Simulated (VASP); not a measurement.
# Shielding tensors and field gradients of ZnF2, part 3 of 3

Wanted: the shieldings and field gradients at the nuclei of ZnF2. The cell has space group Pbcn, a computed entry that need not be the common form of this compound. The start is a computed cell from the Materials Project.

VASP 6.6.1, plane waves and PAW; the level of theory is named at each step.

So far. Step 2 (Ground state): The cell has a gap of 3.43 eV on this mesh and a pressure of -4.9 GPa, which holds the misfit of the given cell and coordinates with this functional, and any error of cutoff, mesh and data sets. Forces of up to 0.065 eV/Å remain in these settings, with PBE data sets under LDA.

**3. Shielding tensors (continued)**

Level of this step: chemical shifts by linear response (GIPAW), LDA; plane waves and PAW (Zn, F) (VASP).

OUTCAR, selected parts (step 3):

```text
 Found     36 irreducible k-points:

   k-points           NKPTS =     36   k-points in BZ     NKDIM =     36   number of bands    NBANDS=     64

   NELECT =     104.0000    total number of electrons

  Total       -4.2920227     -4.1590834     -4.3981139      0.0000000      0.0000000      0.0000000
  in kB      -50.4971625    -48.9330846    -51.7453624      0.0000000      0.0000000      0.0000000
  external PRESSURE =     -50.3918698 kB  Pullay stress =       0.0000000 kB

 POSITION                                       TOTAL-FORCE (eV/Angst)
 -----------------------------------------------------------------------------------
      0.00000      0.91986      3.85716         0.000000     -0.028384      0.000000
      2.34067      1.90826      1.28572         0.000000      0.028384      0.000000
      0.00000      4.73638      1.28572         0.000000      0.028384      0.000000
      2.34067      3.74798      3.85716         0.000000     -0.028384      0.000000
      1.25703      2.19762      4.72844         0.062300     -0.019924      0.007546
      3.59771      0.63050      0.41445         0.062300      0.019924     -0.007546
      1.08364      0.63050      2.15699        -0.062300      0.019924      0.007546
      3.42432      2.19762      2.98589        -0.062300     -0.019924     -0.007546
      1.25703      3.45862      2.15699         0.062300      0.019924      0.007546
      3.59771      5.02574      2.98589         0.062300     -0.019924     -0.007546
      1.08364      5.02574      4.72844        -0.062300     -0.019924      0.007546
      3.42432      3.45862      0.41445        -0.062300      0.019924     -0.007546
 -----------------------------------------------------------------------------------
    total drift:                               -0.000000      0.000000     -0.000000

 Electric field gradients after diagonalization (V/A^2)
 (convention: |V_zz| > |V_xx| > |V_yy|)
----------------------------------------------------------------------
 ion       V_xx      V_yy      V_zz     asymmetry (V_yy - V_xx)/ V_zz
----------------------------------------------------------------------
   1       5.788     4.507   -10.294       0.124
   2       5.788     4.507   -10.294       0.124
   3       5.788     4.507   -10.294       0.124
   4       5.788     4.507   -10.294       0.124
   5      71.365    18.134   -89.499       0.595
   6      71.365    18.134   -89.499       0.595
   7      71.365    18.134   -89.499       0.595
   8      71.365    18.134   -89.499       0.595
   9      71.365    18.134   -89.499       0.595
  10      71.365    18.134   -89.499       0.595
  11      71.365    18.134   -89.499       0.595
  12      71.365    18.134   -89.499       0.595
----------------------------------------------------------------------

  ORBITAL MAGNETIC SUSCEPTIBILITY, excluding core contribution
 -------------------------------------------------------------
  Approximate magnetic susceptibility, pGv (10^-6 cm^3/mole)
     1        -73.519492          0.000000          0.000000
     2          0.000000        -73.837840          0.000000
     3          0.000000          0.000000        -73.302740
 -------------------------------------------------------------
  Approximate magnetic susceptibility, vGv (10^-6 cm^3/mole)
     1        -76.261767          0.000000         -0.000000
     2          0.000000        -76.997395          0.000000
     3          0.000000          0.000000        -76.151571

  CSA tensor (J. Mason, Solid State Nucl. Magn. Reson. 2, 285 (1993))
  for chemical shielding  (including the isotropic core contribution)

  BDIR labels direction of applied magnetic field (i.e. B0)
  For BDIR==1, B0 along x-axis, etc.
  Induced field listed along cartesian directions for each BDIR
 ------------------------------------------------------------------------------------------
                 EXCLUDING G=0 CONTRIBUTION              INCLUDING G=0 CONTRIBUTION
 ------------------------------------------------------------------------------------------
  ion  BDIR            X           Y           Z                X           Y           Z
          (   iso_shield        span        skew ) (   iso_shield        span        skew )
 ------------------------------------------------------------------------------------------
    1     1    1763.0068      0.0000     14.2920        1772.2242      0.0000     14.2920
          2       0.0000   1755.1360      0.0000           0.0000   1764.3860      0.0000
          3      11.3222      0.0000   1793.1436          11.3222      0.0000   1802.3389
          (    1770.4288     42.7149      0.8519 ) (    1779.6497     42.6629      0.8533 )

    2     1    1763.0068     -0.0000    -14.2920        1772.2242     -0.0000    -14.2920
          2       0.0000   1755.1360      0.0000           0.0000   1764.3860      0.0000
          3     -11.3222     -0.0000   1793.1436         -11.3222     -0.0000   1802.3389
          (    1770.4288     42.7149      0.8519 ) (    1779.6497     42.6629      0.8533 )

    3     1    1763.0068      0.0000     14.2920        1772.2242      0.0000     14.2920
          2       0.0000   1755.1360      0.0000           0.0000   1764.3860      0.0000
          3      11.3222      0.0000   1793.1436          11.3222      0.0000   1802.3389
          (    1770.4288     42.7149      0.8519 ) (    1779.6497     42.6629      0.8533 )

    4     1    1763.0068      0.0000    -14.2920        1772.2242      0.0000    -14.2920
          2       0.0000   1755.1360      0.0000           0.0000   1764.3860      0.0000
          3     -11.3222     -0.0000   1793.1436         -11.3222     -0.0000   1802.3389
          (    1770.4288     42.7149      0.8519 ) (    1779.6497     42.6629      0.8533 )

    5     1     322.3017     20.6315      8.2736         331.5191     20.6315      8.2736
          2      20.1287    324.7020     -6.0821          20.1287    333.9519     -6.0821
          3       9.1944     -6.4189    323.4522           9.1944     -6.4189    332.6475
          (     323.4853     45.5016     -0.2903 ) (     332.7062     45.5087     -0.2891 )

    6     1     322.3017    -20.6315     -8.2736         331.5191    -20.6315     -8.2736
          2     -20.1287    324.7020     -6.0821         -20.1287    333.9519     -6.0821
          3      -9.1944     -6.4189    323.4522          -9.1944     -6.4189    332.6475
          (     323.4853     45.5016     -0.2903 ) (     332.7062     45.5087     -0.2891 )

    7     1     322.3017     20.6315     -8.2736         331.5191     20.6315     -8.2736
          2      20.1287    324.7020      6.0821          20.1287    333.9519      6.0821
          3      -9.1944      6.4189    323.4522          -9.1944      6.4189    332.6475
          (     323.4853     45.5016     -0.2903 ) (     332.7062     45.5087     -0.2891 )

    8     1     322.3017    -20.6315      8.2736         331.5191    -20.6315      8.2736
          2     -20.1287    324.7020      6.0821         -20.1287    333.9519      6.0821
          3       9.1944      6.4189    323.4522           9.1944      6.4189    332.6475
          (     323.4853     45.5016     -0.2903 ) (     332.7062     45.5087     -0.2891 )

    9     1     322.3017    -20.6315      8.2736         331.5191    -20.6315      8.2736
          2     -20.1287    324.7020      6.0821         -20.1287    333.9519      6.0821
          3       9.1944      6.4189    323.4522           9.1944      6.4189    332.6475
          (     323.4853     45.5016     -0.2903 ) (     332.7062     45.5087     -0.2891 )

   10     1     322.3017     20.6315     -8.2736         331.5191     20.6315     -8.2736
          2      20.1287    324.7020      6.0821          20.1287    333.9519      6.0821
          3      -9.1944      6.4189    323.4522          -9.1944      6.4189    332.6475
          (     323.4853     45.5016     -0.2903 ) (     332.7062     45.5087     -0.2891 )

   11     1     322.3017    -20.6315     -8.2736         331.5191    -20.6315     -8.2736
          2     -20.1287    324.7020     -6.0821         -20.1287    333.9519     -6.0821
          3      -9.1944     -6.4189    323.4522          -9.1944     -6.4189    332.6475
          (     323.4853     45.5016     -0.2903 ) (     332.7062     45.5087     -0.2891 )

   12     1     322.3017     20.6315      8.2736         331.5191     20.6315      8.2736
          2      20.1287    324.7020     -6.0821          20.1287    333.9519     -6.0821
          3       9.1944     -6.4189    323.4522           9.1944     -6.4189    332.6475
          (     323.4853     45.5016     -0.2903 ) (     332.7062     45.5087     -0.2891 )
 ------------------------------------------------------------------------------------------

[... 7 parts as in an earlier step ...]

[... 2 further parts left out ...]
```

The atoms bear forces, and field gradients depend strongly on their positions.

Numbers from this step:

* free energy (TOTEN): -53.9919 eV
* Fermi energy: -1.507 eV
* pressure: -5.039 GPa
* gap on the k-mesh: 3.448 eV
* least direct gap on the k-mesh: 3.448 eV

Valence and core; the G = 0 term is that of a spherical sample. NMR shielding, by row:

```tsv
atom	isotropic shielding (ppm)	span (ppm)	skew	isotropic shielding without the G = 0 term (ppm)
Zn1	1780	42.66	0.8533	1770
Zn2	1780	42.66	0.8533	1770
Zn3	1780	42.66	0.8533	1770
Zn4	1780	42.66	0.8533	1770
F5	332.7	45.51	-0.2891	323.5
F6	332.7	45.51	-0.2891	323.5
F7	332.7	45.51	-0.2891	323.5
F8	332.7	45.51	-0.2891	323.5
F9	332.7	45.51	-0.2891	323.5
F10	332.7	45.51	-0.2891	323.5
F11	332.7	45.51	-0.2891	323.5
F12	332.7	45.51	-0.2891	323.5
```

Ordered as |Vzz| ≥ |Vxx| ≥ |Vyy|, the program's way. Electric field gradients, by row:

```tsv
atom	Vxx (V/Å²)	Vyy (V/Å²)	Vzz (V/Å²)	asymmetry
Zn1	5.788	4.507	-10.29	0.124
Zn2	5.788	4.507	-10.29	0.124
Zn3	5.788	4.507	-10.29	0.124
Zn4	5.788	4.507	-10.29	0.124
F5	71.36	18.13	-89.5	0.595
F6	71.36	18.13	-89.5	0.595
F7	71.36	18.13	-89.5	0.595
F8	71.36	18.13	-89.5	0.595
F9	71.36	18.13	-89.5	0.595
F10	71.36	18.13	-89.5	0.595
F11	71.36	18.13	-89.5	0.595
F12	71.36	18.13	-89.5	0.595
```

**4. What came out**

* Zn, isotropic shielding: 1779.7 ppm
* F, isotropic shielding: 332.7 ppm

In words: At LDA the isotropic shieldings are Zn 1779.7 ppm; F 332.7 ppm. The widest tensor is that of F5, with a span (largest less smallest principal value) of 45.5 ppm. The largest field gradient is Vzz = -89.5 V/Å² at F5. Shifts were not obtained, since a shift is the shielding of a reference compound, computed alike, less these values. The G = 0 term is the part set by the sample's shape, taken here for a sphere. No finer mesh was run, so convergence in it isn't shown. The cell has space group Pbcn, a computed entry that need not be the common form of this compound. The given cell is kept, although it stands at -5.0 GPa at LDA and ENCUT = 520 eV, which holds the mismatch of the given cell with this functional, any error of the entry itself and any basis-set error. The atoms weren't relaxed and carry forces of up to 0.066 eV/Å at LDA in the first shielding run, so the numbers belong to the given coordinates, and a relaxation would change them.

Measured cost of the runs behind these results (VASP, LDA, ZnF2, 12 atoms, cutoff 520 eV), all on 4 MPI ranks of Intel Xeon 6975P-C (Granite Rapids), shared host:

| run | k-mesh | wall time |
| --- | --- | --- |
| SCF | 4×4×4 | 28 s |
| NMR shieldings and field gradients | 6×4×4 | 16 min |

[Lines on the potential files, build, host, timing and source positions are cut from VASP's logs without a mark.]

[Logs are printed without paths, hosts, clocks, repeated set-up lines and the standing remarks that a program may print on its own settings, such as how far it seeks lower states.]

[Hosts, paths, dates, database ids (printed as entryN), source tags and the programs' standing remarks are cut or masked in the printed files.]
